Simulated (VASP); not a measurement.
# Cu3Te2 (P4mm) in VASP: single point with r2SCAN

Aim: the single point of Cu3Te2 with r2SCAN.

Program: VASP 6.6.1. These are calculated values, not measurements. Logs are shortened: lines on timing, memory, paths and dates and some standing lists are left out, and cuts for length are marked.

## Step 1: The cell of the first run

The structure is tetragonal, space group P4mm (No. 99). Conventional cell: a = 4.057 Å, b = 4.057 Å, c = 5.959 Å, α = 90.00°, β = 90.00°, γ = 90.00°. Cu (site symmetry 2mm) has 4 Te at 2.60 to 2.68 Å and 6 Cu at 2.62 to 2.87 Å within 3.4 Å. Within 3.5 Å of Cu (site symmetry 4mm) lie 4 Cu at 2.62 Å and 6 Te at 2.68 to 3.28 Å. Within 3.4 Å of Te (site symmetry 4mm) lie 6 Cu at 2.60 to 3.28 Å. Within 3.5 Å of Te (site symmetry 4mm) lie 8 Cu at 2.68 to 2.87 Å.

## Step 2: Single point, r2SCAN

File POSCAR:

```
Cu3Te2
1.0
    4.0569932117      0.0000000000      0.0000000000
    0.0000000000      4.0569932117      0.0000000000
    0.0000000000      0.0000000000      5.9586091226
Cu Te
3 2
Direct
    0.5000000000      0.0000000000      0.9938405709
    0.0000000000      0.5000000000      0.9938405709
    0.0000000000      0.0000000000      0.2719562680
    0.0000000000      0.0000000000      0.7213798244
    0.5000000000      0.5000000000      0.2889827658
```

File INCAR.step1:

```
PREC = Accurate
ENCUT = 520
ISMEAR = 0
SIGMA = 0.1
LREAL = F
LASPH = T
NELM = 60
NBANDS = 30
GGA = PE
ALGO = Normal
EDIFF = 1E-4
LWAVE = T
LCHARG = F
```

File INCAR.step2:

```
PREC = Accurate
ENCUT = 520
EDIFF = 1E-7
ISMEAR = 0
SIGMA = 0.1
LREAL = F
LASPH = T
NELM = 60
ALGO = Normal
ISIF = 2
LWAVE = F
LCHARG = T
METAGGA = R2SCAN
LMIXTAU = T
LELF = T
LVHAR = T
NBANDS = 30
ISTART = 1
```

File KPOINTS:

```
Automatic mesh
0
Gamma
  10 10 6
```

Potentials or basis: VASP PAW PBE potentials, release 64 (Cu, Te).

The run is started by

```
$ cat potpaw_PBE.64/Cu/POTCAR potpaw_PBE.64/Te/POTCAR > POTCAR
$ cp INCAR.step1 INCAR
$ mpirun -np 1 vasp_std > vasp.out
$ cp INCAR.step2 INCAR
$ mpirun -np 1 vasp_std > vasp.out
```

OUTCAR:

```text
PREC = Accurate
   ENCUT = 520
   EDIFF = 1E-7
   ISMEAR = 0
   LREAL = F
   LASPH = T
   NELM = 60
   ISIF = 2
   METAGGA = R2SCAN
   ISTART = 1

 ion  position               nearest neighbor table
   1  0.500  0.000  0.994-   4 2.60   4 2.60   3 2.62   3 2.62   5 2.68   5 2.68
   2  0.000  0.500  0.994-   4 2.60   4 2.60   3 2.62   3 2.62   5 2.68   5 2.68
   3  0.000  0.000  0.272-   1 2.62   2 2.62   2 2.62   1 2.62   4 2.68   5 2.87   5 2.87   5 2.87
                             5 2.87
   4  0.000  0.000  0.721-   1 2.60   2 2.60   2 2.60   1 2.60   3 2.68
   5  0.500  0.500  0.289-   1 2.68   2 2.68   1 2.68   2 2.68   3 2.87   3 2.87   3 2.87   3 2.87

  LATTYP: Found a simple tetragonal cell.
 ALAT       =     4.0569932117
 C/A-ratio  =     1.4687254357

  Lattice vectors:

 A1 = (   4.0569932117,   0.0000000000,   0.0000000000)
 A2 = (   0.0000000000,   4.0569932117,   0.0000000000)
 A3 = (   0.0000000000,   0.0000000000,   5.9586091226)

Analysis of symmetry for initial positions (statically):
=====================================================================
 Subroutine PRICEL returns:
 Original cell was already a primitive cell.

 Routine SETGRP: Setting up the symmetry group for a
 simple tetragonal supercell.

 Subroutine GETGRP returns: Found  8 space group operations
 (whereof  8 operations were pure point group operations)
 out of a pool of 16 trial point group operations.

The static configuration has the point symmetry C_4v.

Analysis of symmetry for dynamics (positions and initial velocities):
=====================================================================
 Subroutine PRICEL returns:
 Original cell was already a primitive cell.

 Routine SETGRP: Setting up the symmetry group for a
 simple tetragonal supercell.

 Subroutine GETGRP returns: Found  8 space group operations
 (whereof  8 operations were pure point group operations)
 out of a pool of 16 trial point group operations.

The dynamic configuration has the point symmetry C_4v.

 Subroutine INISYM returns: Found  8 space group operations
 (whereof  8 operations are pure point group operations),
 and found     1 'primitive' translations

----------------------------------------------------------------------------------------

                                     Primitive cell

  volume of cell :      98.0739

  direct lattice vectors                    reciprocal lattice vectors
[... 94 lines left out ...]
   LREAL  =      F    real-space projection
   EDIFFG = 0.1E-05   stopping-criterion for IOM
   NSW    =      0    number of steps for IOM
   IBRION =     -1    ionic relax: 0-MD 1-quasi-New 2-CG
   NFREE  =      0    steps in history (QN), initial steepest desc. (CG)
   ISIF   =      2    stress and relaxation
   ISYM   =      2    0-nonsym 1-usesym 2-fastsym
   POTIM  = 0.5000    time-step for ionic-motion
   TEBEG  =    0.0;   TEEND  =   0.0 temperature during run
   PSTRESS=    0.0 pullay stress
   NELECT =      45.0000    total number of electrons
   NUPDOWN=      -1.0000    fix difference up-down
   EMIN   =  10.00;   EMAX   =-10.00  energy-range for DOS
   EFERMI =   0.00;   METHOD = LEGACY
   ISMEAR =     0;   SIGMA  =   0.10  broadening in eV -4-tet -1-fermi 0-gaus
   EFERMI_NEDOS =   21; number of points for ismear=-14 and -15
   IALGO  =     38    algorithm
   IMIX   =      4    mixing-type and parameters
     AMIX     =   0.40;   BMIX     =  1.00
     AMIX_MAG =   1.60;   BMIX_MAG =  1.00
  volume/ion in A,a.u.               =      19.61       132.37
  Fermi-wavevector in a.u.,A,eV,Ry     =   1.262684  2.386126 21.692717  1.594370
  Thomas-Fermi vector in A             =   2.396079
   LORBIT       =      0    0 simple, 1 ext, 2 COOP (PROOUT), +10 PAW based schemes
   METAGGA = R2SCAN    functional components
   LHFCALC =     F    Hartree Fock is set to
   AEXX    =    0.0000 exact exchange contribution
   IVDW    =     0    specifies the selected vdW correction
   LEPSILON=     F    determine dielectric tensor
   LRPA    =     F    only Hartree local field effects (RPA)
 non-spin polarized calculation
 Gauss-broadening in eV      SIGMA  =   0.10
  energy-cutoff  :      520.00
  volume of cell :       98.07
 maximum number of plane-waves:      2663
   NGX = 15   NGY = 15   NGZ = 23

 number of electron      44.9999972 magnetization

 Free energy of the ion-electron system (eV)
  ---------------------------------------------------
  ext. energy  EPLUGINS =         0.00000000
  ---------------------------------------------------
  free energy    TOTEN  =       -83.58945743 eV

  energy without entropy =      -83.57721668  energy(sigma->0) =      -83.58333706

 E-fermi :   6.9795     XC(G=0): -11.2308

 val. band max:        6.9726059920   @ k =   0.3000   0.2000   0.3333
 cond. band min:       6.9914660254   @ k =   0.5000   0.5000   0.0000
 fundamental gap:      0.0188600334
 Fermi energy:         6.9794626966

 k-point     1 :       0.0000    0.0000    0.0000
  band No.  band energies     occupation
      1      -6.5766      2.00000
      2      -4.7720      2.00000
      3       0.4647      2.00000
      4       2.6434      2.00000
      5       2.6434      2.00000
      6       2.7608      2.00000
[... 781 lines left out ...]
     29      12.8331      0.00000
     30      14.0919      0.00000

 [... further k-points ...]

------------------------ aborting loop because EDIFF is reached ----------------------------------------

  FORCE on cell =-STRESS in cart. coord.  units (eV):
  Direction    XX          YY          ZZ          XY          YZ          ZX
  --------------------------------------------------------------------------------------
  -------------------------------------------------------------------------------------
  Total        0.0603163      0.0603163      0.0650598      0.0000000      0.0000000      0.0000000
  in kB        0.9853523      0.9853523      1.0628455      0.0000000      0.0000000      0.0000000
  external PRESSURE =       1.0111834 kB  Pullay stress =       0.0000000 kB

 VOLUME and BASIS-vectors are now :
 -----------------------------------------------------------------------------
  energy-cutoff  :      520.00
  volume of cell :       98.07
      direct lattice vectors                 reciprocal lattice vectors
     4.056993212  0.000000000  0.000000000     0.246487965  0.000000000  0.000000000
     0.000000000  4.056993212  0.000000000     0.000000000  0.246487965  0.000000000
     0.000000000  0.000000000  5.958609123     0.000000000  0.000000000  0.167824400

 POSITION                                       TOTAL-FORCE (eV/Angst)
 -----------------------------------------------------------------------------------
      2.02850      0.00000      5.92191         0.000000     -0.000000     -0.017265
      0.00000      2.02850      5.92191        -0.000000      0.000000     -0.017265
      0.00000      0.00000      1.62048         0.000000      0.000000      0.019416
      0.00000      0.00000      4.29842         0.000000      0.000000     -0.010641
      2.02850      2.02850      1.72194         0.000000      0.000000      0.025754
 -----------------------------------------------------------------------------------
    total drift:                               -0.000000     -0.000000     -0.015627

  FREE ENERGIE OF THE ION-ELECTRON SYSTEM (eV)
  ---------------------------------------------------
  free  energy   TOTEN  =       -83.5894574282 eV

  energy  without entropy=      -83.5772166832  energy(sigma->0) =      -83.58333706
```

OUTCAR.step1:

```text
PREC = Accurate
   ENCUT = 520
   ISMEAR = 0
   LREAL = F
[... 1026 lines left out ...]
      0.00000      2.02850      5.92191         0.000000      0.000000     -0.060191
      0.00000      0.00000      1.62048         0.000000      0.000000      0.079785
      0.00000      0.00000      4.29842         0.000000     -0.000000     -0.288728
      2.02850      2.02850      1.72194         0.000000     -0.000000      0.329324
 -----------------------------------------------------------------------------------
    total drift:                                0.000000      0.000000      0.000520

  FREE ENERGIE OF THE ION-ELECTRON SYSTEM (eV)
  ---------------------------------------------------
  free  energy   TOTEN  =       -17.6315714272 eV

  energy  without entropy=      -17.6191485494  energy(sigma->0) =      -17.62535999
```

OSZICAR.step1:

```text
N       E                     dE             d eps       ncg     rms          rms(c)
DAV:   1     0.342564381940E+03    0.34256E+03   -0.18883E+04  5040   0.187E+03
DAV:   2     0.964909647421E+01   -0.33292E+03   -0.32181E+03  5046   0.366E+02
DAV:   3    -0.187228290983E+02   -0.28372E+02   -0.27189E+02  6186   0.141E+02
DAV:   4    -0.199354812605E+02   -0.12127E+01   -0.12069E+01  7822   0.281E+01
DAV:   5    -0.199555830585E+02   -0.20102E-01   -0.20097E-01  7758   0.376E+00    0.167E+01
DAV:   6    -0.197322054560E+02    0.22338E+00   -0.34587E+01  6038   0.133E+02    0.119E+01
DAV:   7    -0.176029737927E+02    0.21292E+01   -0.87508E+00  6524   0.787E+01    0.429E+00
DAV:   8    -0.177070094905E+02   -0.10404E+00   -0.15694E+00  7596   0.339E+01    0.276E+00
DAV:   9    -0.176529465177E+02    0.54063E-01   -0.55171E-01  6964   0.288E+01    0.160E+00
DAV:  10    -0.176324342042E+02    0.20512E-01   -0.82747E-02  7932   0.105E+01    0.971E-01
DAV:  11    -0.176332954359E+02   -0.86123E-03   -0.13312E-02  8536   0.308E+00    0.573E-01
DAV:  12    -0.176314432592E+02    0.18522E-02   -0.68656E-03  6398   0.226E+00    0.648E-02
DAV:  13    -0.176315652588E+02   -0.12200E-03   -0.16516E-03  7424   0.389E-01    0.115E-01
DAV:  14    -0.176315714272E+02   -0.61684E-05   -0.29008E-05  2964   0.602E-02
   1 F= -.17631571E+02 E0= -.17625360E+02  d E =-.124229E-01
```

Run time: 23 min. Hardware: 1 thread of Oxide Virtual Turin-like, shared host; peak memory 0.32 GiB.

Results:

| Property | Result |
| --- | --- |
| Free energy | -83.5895 eV |
| Pressure | 0.1 GPa |
| Largest force | 0.026 eV/Å |
| Band gap on the k mesh | zero (an odd number of electrons rules out a gap without spin polarisation) |

Forces on the atoms (eV/Å):
```
Cu   0.000  0.000 -0.017
Cu   0.000  0.000 -0.017
Cu   0.000  0.000  0.019
Te   0.000  0.000 -0.011
Te   0.000  0.000  0.026
```

Caveat: the PAW data sets were made with another functional, which shifts forces and pressure a little; spin-orbit coupling is left out, which moves the levels of the heavy elements.
